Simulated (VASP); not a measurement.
# BN: G0W0 on PBE, by vacuum

BN, sheet, 2 atoms in the cell. PBE, GW; PAW potentials B_GW, N_GW (PBE set).

| Vacuum (Å) | Quasiparticle gap on the mesh (eV) | Gap of the starting point on the mesh (eV) | Quasiparticle gap at the zone centre (eV) | Starting gap at the zone centre (eV) | Correction of the gap between the band edges on the mesh (eV) | Time (s) |
|---|---|---|---|---|---|---|
| 6 | 5.30 | 4.15 | 5.76 | 4.63 | 1.15 | 13 |
| 9 | 5.82 | 4.44 | 6.28 | 5.00 | 1.38 | 28 |
| 12 | ? | ? | ? | ? | ? | 55 |
| 15 | 6.35 | 4.44 | 6.85 | 5.16 | 1.92 | 91 |

What would be expected in the open row?

Answer: Quasiparticle gap on the mesh (eV): 6.15, Gap of the starting point on the mesh (eV): 4.44, Quasiparticle gap at the zone centre (eV): 6.63, Starting gap at the zone centre (eV): 5.14, Correction of the gap between the band edges on the mesh (eV): 1.72.

Limits: the sum over empty states is short: their number is 0.6 times that of the plane waves under the response cutoff; row 1: the cell has 6 Å of vacuum and the Coulomb term isn't truncated, so periodic images screen the sheet, and a lone sheet's gap is wider; row 2: the cell has 9 Å of vacuum and the Coulomb term isn't truncated, so periodic images screen the sheet, and a lone sheet's gap is wider; row 3: the cell has 12 Å of vacuum and the Coulomb term isn't truncated, so periodic images screen the sheet, and a lone sheet's gap is wider; row 4: the cell has 15 Å of vacuum and the Coulomb term isn't truncated, so periodic images screen the sheet, and a lone sheet's gap is wider.

## Input of the first row

INCAR.step1:
```
ALGO = Normal
EDIFF = 1E-8
ENCUT = 500
GGA = PE
ISMEAR = 0
KPAR = 4
LASPH = T
LCHARG = F
LREAL = F
LWAVE = T
NELM = 150
PREC = Accurate
SIGMA = 0.05
```

INCAR.step2, as INCAR.step1 but for:
```
- ALGO = Normal
- NELM = 150
+ ALGO = Exact
+ ISTART = 1
+ LOPTICS = T
+ NBANDS = 36
+ NELM = 1
```

INCAR.step3:
```
ALGO = EVGW0
ENCUT = 500
ENCUTGW = 80
GGA = PE
ISMEAR = 0
ISTART = 1
KPAR = 4
LASPH = T
LCHARG = F
LREAL = F
LWAVE = F
NBANDS = 36
NBANDSGW = 8
NELMGW = 1
NOMEGA = 96
OMEGAMAX = 20
PREC = Accurate
PRECFOCK = Fast
SIGMA = 0.05
```

KPOINTS:
```
k-points
0
Gamma
  6 6 1
```

POSCAR:
```
BN
1.0
    2.5080409239      0.0000000000      0.0000000000
   -1.2467107647     -2.1762310413      0.0000000000
    0.0000000000      0.0000000000     -6.0507998313
B N
1 1
Direct
    0.0000000000      0.0000000000      0.5041977782
    0.3027335000      0.6427105000      0.4958022218
```

Commands (each step's output is kept before the next begins):
```
cat potpaw_PBE.64/B_GW/POTCAR potpaw_PBE.64/N_GW/POTCAR > POTCAR
cp INCAR.step1 INCAR
mpirun -np 4 vasp_std > vasp.out
cp INCAR.step2 INCAR
mpirun -np 4 vasp_std > vasp.out
cp INCAR.step3 INCAR
mpirun -np 4 vasp_std > vasp.out
```

VASP 6.6.1 took 13 s on 4 cores (Intel Xeon 6975P-C (Granite Rapids)), a shared host.
